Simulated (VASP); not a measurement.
# CaO (Lime) (Fm-3m) in VASP: single point with PBEsol

Aim: the single point of CaO (Lime) with PBEsol.

All numbers are computed with VASP 6.6.1; they aren't measurements. Logs are shortened: lines on timing, memory, paths and dates and some standing lists are left out, and cuts for length are marked.

### Step 1. The structure

The structure is cubic, space group Fm-3m (No. 225). Conventional cell: a = 4.813 Å, b = 4.813 Å, c = 4.813 Å, α = 90.00°, β = 90.00°, γ = 90.00°. Around Ca (site symmetry m-3m) lie 6 O at 2.41 Å. Around O (site symmetry m-3m) lie 6 Ca at 2.41 Å.

### Step 2. Single point, PBEsol

INCAR

```
SYSTEM = CaO
  PREC = Accurate
  ENCUT = 520
  EDIFF = 1E-6
  ISMEAR = 0
  SIGMA = 0.01
  LREAL = .False.
  LASPH = .True.
  NELM = 100
  ALGO = Normal
  ISIF = 2
  LWAVE = .False.
  LCHARG = .True.
  GGA = PS
  LELF = .True.
  LVHAR = .True.
  NBANDS = 15
```

KPOINTS

```
Automatic mesh
0
Gamma
  8 8 8
  0 0 0
```

POSCAR

```
CaO
1.0
    0.0000000000      2.4065000000      2.4065000000
    2.4065000000      0.0000000000      2.4065000000
    2.4065000000      2.4065000000      0.0000000000
Ca O
1 1
Direct
    0.0000000000      0.0000000000      0.0000000000
    0.5000000000      0.5000000000      0.5000000000
```

Potentials or basis: VASP PAW PBE potentials, release 64 (Ca_sv, O).

Command:

```sh
> cat potpaw_PBE.64/Ca_sv/POTCAR potpaw_PBE.64/O/POTCAR > POTCAR
> mpirun -np 1 vasp_std > vasp.out
```

OUTCAR:

```text
SYSTEM = CaO
   PREC = Accurate
   ENCUT = 520
   EDIFF = 1E-6
   ISMEAR = 0
   LREAL = .False.
   LASPH = .True.
   NELM = 100
   ISIF = 2
   GGA = PS

 ion  position               nearest neighbor table
   1  0.000  0.000  0.000-   2 2.41   2 2.41   2 2.41   2 2.41   2 2.41   2 2.41
   2  0.500  0.500  0.500-   1 2.41   1 2.41   1 2.41   1 2.41   1 2.41   1 2.41

  LATTYP: Found a face centered cubic cell.
 ALAT       =     4.8130000000

  Lattice vectors:

 A1 = (   0.0000000000,   2.4065000000,   2.4065000000)
 A2 = (   2.4065000000,   0.0000000000,   2.4065000000)
 A3 = (   2.4065000000,   2.4065000000,   0.0000000000)

Analysis of symmetry for initial positions (statically):
=====================================================================
 Subroutine PRICEL returns:
 Original cell was already a primitive cell.

 Routine SETGRP: Setting up the symmetry group for a
 face centered cubic supercell.

 Subroutine GETGRP returns: Found 48 space group operations
 (whereof 48 operations were pure point group operations)
 out of a pool of 48 trial point group operations.

The static configuration has the point symmetry O_h .

Analysis of symmetry for dynamics (positions and initial velocities):
=====================================================================
 Subroutine PRICEL returns:
 Original cell was already a primitive cell.

 Routine SETGRP: Setting up the symmetry group for a
 face centered cubic supercell.

 Subroutine GETGRP returns: Found 48 space group operations
 (whereof 48 operations were pure point group operations)
 out of a pool of 48 trial point group operations.

The dynamic configuration has the point symmetry O_h .

 Subroutine INISYM returns: Found 48 space group operations
 (whereof 48 operations are pure point group operations),
 and found     1 'primitive' translations

----------------------------------------------------------------------------------------

                                     Primitive cell

  volume of cell :      27.8732

  direct lattice vectors                    reciprocal lattice vectors
     0.000000000  2.406500000  2.406500000    -0.207770621  0.207770621  0.207770621
     2.406500000  0.000000000  2.406500000     0.207770621 -0.207770621  0.207770621
     2.406500000  2.406500000  0.000000000     0.207770621  0.207770621 -0.207770621

  length of vectors
     3.403304938  3.403304938  3.403304938     0.359869272  0.359869272  0.359869272

  position of ions in fractional coordinates (direct lattice)
     0.000000000  0.000000000  0.000000000
     0.500000000  0.500000000  0.500000000

  ion indices of the primitive-cell ions
   primitive index   ion index
                 1           1
                 2           2

----------------------------------------------------------------------------------------

 KPOINTS: Automatic mesh

Automatic generation of k-mesh.
 Grid dimensions read from file:
 generate k-points for:    8    8    8

 Generating k-lattice:

  Cartesian coordinates                     Fractional coordinates (reciprocal lattice)
    -0.025971328  0.025971328  0.025971328     0.125000000  0.000000000  0.000000000
     0.025971328 -0.025971328  0.025971328     0.000000000  0.125000000  0.000000000
     0.025971328  0.025971328 -0.025971328     0.000000000  0.000000000  0.125000000

  Length of vectors
     0.044983659  0.044983659  0.044983659

  Shift w.r.t. Gamma in fractional coordinates (k-lattice)
     0.000000000  0.000000000  0.000000000

 Subroutine IBZKPT returns following result:
 ===========================================

 Found     29 irreducible k-points:

 Following reciprocal coordinates:
            Coordinates               Weight
  0.000000  0.000000  0.000000      1.000000
  0.125000  0.000000  0.000000      8.000000
  0.250000  0.000000  0.000000      8.000000
  0.375000  0.000000  0.000000      8.000000
  0.500000  0.000000  0.000000      4.000000
  0.125000  0.125000  0.000000      6.000000
[... 16 lines left out ...]
  0.500000  0.250000  0.125000     48.000000
 -0.375000  0.250000  0.125000     24.000000
 [... further k-points ...]
   k-points           NKPTS =     29   k-points in BZ     NKDIM =     29   number of bands    NBANDS=     15
   number of dos      NEDOS =    301   number of ions     NIONS =      2
   total plane-waves  NPLWV =  21952
   dimension x,y,z NGX =    28 NGY =   28 NGZ =   28
   dimension x,y,z NGXF=    56 NGYF=   56 NGZF=   56
   ions per type =               1   1
   NGX,Y,Z   is equivalent  to a cutoff of  13.68, 13.68, 13.68 a.u.
   NGXF,Y,Z  is equivalent  to a cutoff of  27.36, 27.36, 27.36 a.u.
 SYSTEM =  CaO
   PREC   = accura    normal or accurate (medium, high low for compatibility)
   ISTART =      0    job   : 0-new  1-cont  2-samecut
   ICHARG =      2    charge: 1-file 2-atom 10-const
   ISPIN  =      1    spin polarized calculation?
   LNONCOLLINEAR =      F non collinear calculations
   LSORBIT =      F    spin-orbit coupling
   LASPH  =      T    aspherical Exc in radial PAW
   ENCUT  =  520.0 eV  38.22 Ry    6.18 a.u.   6.33  6.33  6.33*2*pi/ulx,y,z
   NELM   =    100;   NELMIN=  2; NELMDL= -5     # of ELM steps
   EDIFF  = 0.1E-05   stopping-criterion for ELM
   LREAL  =      F    real-space projection
[... 7 lines left out ...]
   TEBEG  =    0.0;   TEEND  =   0.0 temperature during run
   PSTRESS=    0.0 pullay stress
   NELECT =      16.0000    total number of electrons
   NUPDOWN=      -1.0000    fix difference up-down
   EMIN   =  10.00;   EMAX   =-10.00  energy-range for DOS
   EFERMI =   0.00;   METHOD = LEGACY
   ISMEAR =     0;   SIGMA  =   0.01  broadening in eV -4-tet -1-fermi 0-gaus
   EFERMI_NEDOS =   21; number of points for ismear=-14 and -15
   IALGO  =     38    algorithm
   IMIX   =      4    mixing-type and parameters
     AMIX     =   0.40;   BMIX     =  1.00
     AMIX_MAG =   1.60;   BMIX_MAG =  1.00
  volume/ion in A,a.u.               =      13.94        94.05
  Fermi-wavevector in a.u.,A,eV,Ry     =   1.360564  2.571093 25.186211  1.851134
  Thomas-Fermi vector in A             =   2.487215
   LORBIT       =      0    0 simple, 1 ext, 2 COOP (PROOUT), +10 PAW based schemes
   GGA     = PS    functional components
   LHFCALC =     F    Hartree Fock is set to
   AEXX    =    0.0000 exact exchange contribution
   IVDW    =     0    specifies the selected vdW correction
   LEPSILON=     F    determine dielectric tensor
   LRPA    =     F    only Hartree local field effects (RPA)
 non-spin polarized calculation
 Gauss-broadening in eV      SIGMA  =   0.01
  energy-cutoff  :      520.00
  volume of cell :       27.87
 maximum number of plane-waves:       763
 NGX is ok and might be reduce to    28
   NGX = 13   NGY = 13   NGZ = 13

 number of electron      15.9999998 magnetization

 Free energy of the ion-electron system (eV)
  ---------------------------------------------------
  ext. energy  EPLUGINS =         0.00000000
  ---------------------------------------------------
  free energy    TOTEN  =       -13.40687554 eV

  energy without entropy =      -13.40687554  energy(sigma->0) =      -13.40687554

 E-fermi :   2.3510     XC(G=0): -10.7155

 val. band max:        2.1709181481   @ k =   0.0000   0.0000   0.0000
 cond. band min:       5.7074206230   @ k =   0.5000   0.5000   0.0000
 fundamental gap:      3.5365024749
 Fermi energy:         2.3509738020

 k-point     1 :       0.0000    0.0000    0.0000
  band No.  band energies     occupation
      1     -35.2313      2.00000
      2     -16.0754      2.00000
      3     -16.0754      2.00000
      4     -16.0754      2.00000
      5     -13.2652      2.00000
      6       2.1709      2.00000
      7       2.1709      2.00000
      8       2.1709      2.00000
      9       6.7021      0.00000
     10       8.3550      0.00000
     11       8.3550      0.00000
     12       8.3550      0.00000
     13       9.8839      0.00000
     14       9.8839      0.00000
     15      16.9764      0.00000

 k-point     2 :       0.1250    0.0000    0.0000
  band No.  band energies     occupation
      1     -35.2161      2.00000
      2     -16.2928      2.00000
      3     -16.0835      2.00000
      4     -16.0835      2.00000
      5     -13.0368      2.00000
      6       1.6215      2.00000
      7       1.9584      2.00000
      8       1.9584      2.00000
      9       7.3952      0.00000
     10       8.3063      0.00000
     11       8.6232      0.00000
     12       8.6232      0.00000
     13      10.2545      0.00000
     14      10.2545      0.00000
     15      17.5855      0.00000

 k-point     3 :       0.2500    0.0000    0.0000
  band No.  band energies     occupation
      1     -35.1791      2.00000
      2     -16.7245      2.00000
      3     -16.1030      2.00000
      4     -16.1030      2.00000
      5     -12.5772      2.00000
      6       0.6043      2.00000
      7       1.5041      2.00000
      8       1.5041      2.00000
      9       8.3492      0.00000
     10       8.8700      0.00000
     11       9.3277      0.00000
     12       9.3277      0.00000
     13      11.1467      0.00000
     14      11.1468      0.00000
     15      17.9667      0.00000

 k-point     4 :       0.3750    0.0000    0.0000
  band No.  band energies     occupation
      1     -35.1418      2.00000
      2     -17.0801      2.00000
      3     -16.1223      2.00000
      4     -16.1223      2.00000
      5     -12.1901      2.00000
      6      -0.2098      2.00000
      7       1.1098      2.00000
      8       1.1098      2.00000
      9       8.8174      0.00000
     10      10.0725      0.00000
     11      10.1449      0.00000
     12      10.1449      0.00000
     13      12.1231      0.00000
     14      12.1231      0.00000
     15      16.8607      0.00000
[... 307 lines left out ...]
 k-point    22 :       0.3750    0.2500    0.1250
  band No.  band energies     occupation
      1     -35.1521      2.00000
      2     -16.7636      2.00000
      3     -16.2377      2.00000
      4     -16.1398      2.00000
      5     -12.5313      2.00000
      6       0.3232      2.00000
      7       1.3851      2.00000
      8       1.6458      2.00000
      9       7.4718      0.00000
     10       9.1462      0.00000
     11      10.0297      0.00000
     12      10.3539      0.00000
     13      11.1299      0.00000
     14      12.3068      0.00000
     15      18.4511      0.00000

 k-point    23 :       0.5000    0.2500    0.1250
  band No.  band energies     occupation
      1     -35.1225      2.00000
      2     -16.9191      2.00000
      3     -16.3040      2.00000
      4     -16.1777      2.00000
      5     -12.3840      2.00000
      6       0.1381      2.00000
      7       1.0919      2.00000
      8       1.3166      2.00000
      9       7.9766      0.00000
     10       9.5824      0.00000
     11      10.6323      0.00000
     12      10.7169      0.00000
     13      12.0946      0.00000
     14      13.2103      0.00000
     15      16.8002      0.00000

 k-point    24 :      -0.3750    0.2500    0.1250
  band No.  band energies     occupation
      1     -35.1102      2.00000
      2     -16.9819      2.00000
      3     -16.3196      2.00000
      4     -16.2035      2.00000
      5     -12.3276      2.00000
      6       0.0844      2.00000
      7       1.0288      2.00000
      8       1.1063      2.00000
      9       8.8610      0.00000
     10       8.9222      0.00000
     11      10.9349      0.00000
     12      11.0850      0.00000
     13      12.3972      0.00000
     14      13.9985      0.00000
     15      15.8648      0.00000

 [... further k-points ...]
[... 5 lines left out ...]
  --------------------------------------------------------------------------------------
  -------------------------------------------------------------------------------------
  Total       -0.4439656     -0.4439656     -0.4439656      0.0000000      0.0000000      0.0000000
  in kB      -25.5195078    -25.5195078    -25.5195078      0.0000000      0.0000000      0.0000000
  external PRESSURE =     -25.5195078 kB  Pullay stress =       0.0000000 kB

 VOLUME and BASIS-vectors are now :
 -----------------------------------------------------------------------------
  energy-cutoff  :      520.00
  volume of cell :       27.87
      direct lattice vectors                 reciprocal lattice vectors
     0.000000000  2.406500000  2.406500000    -0.207770621  0.207770621  0.207770621
     2.406500000  0.000000000  2.406500000     0.207770621 -0.207770621  0.207770621
     2.406500000  2.406500000  0.000000000     0.207770621  0.207770621 -0.207770621

 POSITION                                       TOTAL-FORCE (eV/Angst)
 -----------------------------------------------------------------------------------
      0.00000      0.00000      0.00000         0.000000      0.000000      0.000000
      2.40650      2.40650      2.40650        -0.000000     -0.000000     -0.000000
 -----------------------------------------------------------------------------------
    total drift:                                0.000000      0.000000      0.000000

  FREE ENERGIE OF THE ION-ELECTRON SYSTEM (eV)
  ---------------------------------------------------
  free  energy   TOTEN  =       -13.4068755397 eV

  energy  without entropy=      -13.4068755397  energy(sigma->0) =      -13.40687554
```

Wall time 24 s (1 thread of Intel Xeon Platinum 8259CL at 2.50GHz (Skylake/Cascade Lake), shared host); peak memory 0.16 GiB.

Results:

```
Free energy            : -13.4069 eV
Pressure               : -2.6 GPa
Band gap on the k mesh : 3.54 eV, indirect (least direct gap 3.92 eV)
```

Levels at points of the mesh, in eV from the valence-band top:
```
           k point  band 4  band 5  band 6  band 7  band 8  band 9  band 10  band 11  band 12  band 13
(0.00, 0.00, 0.00)  -18.25  -15.44    0.00    0.00    0.00    4.53     6.18     6.18     6.18     7.71
(0.50, 0.00, 0.00)  -18.30  -14.21   -2.68   -1.21   -1.21    7.00     8.30     8.35     8.35    10.44
(0.50, 0.50, 0.00)  -18.48  -15.19   -1.32   -0.38   -0.38    3.54     8.01     8.90     9.57     9.57
```

Caveat: the PAW data sets were made with another functional, which shifts forces and pressure a little. A hybrid or GW would open this gap; PBEsol tends to underestimate it.
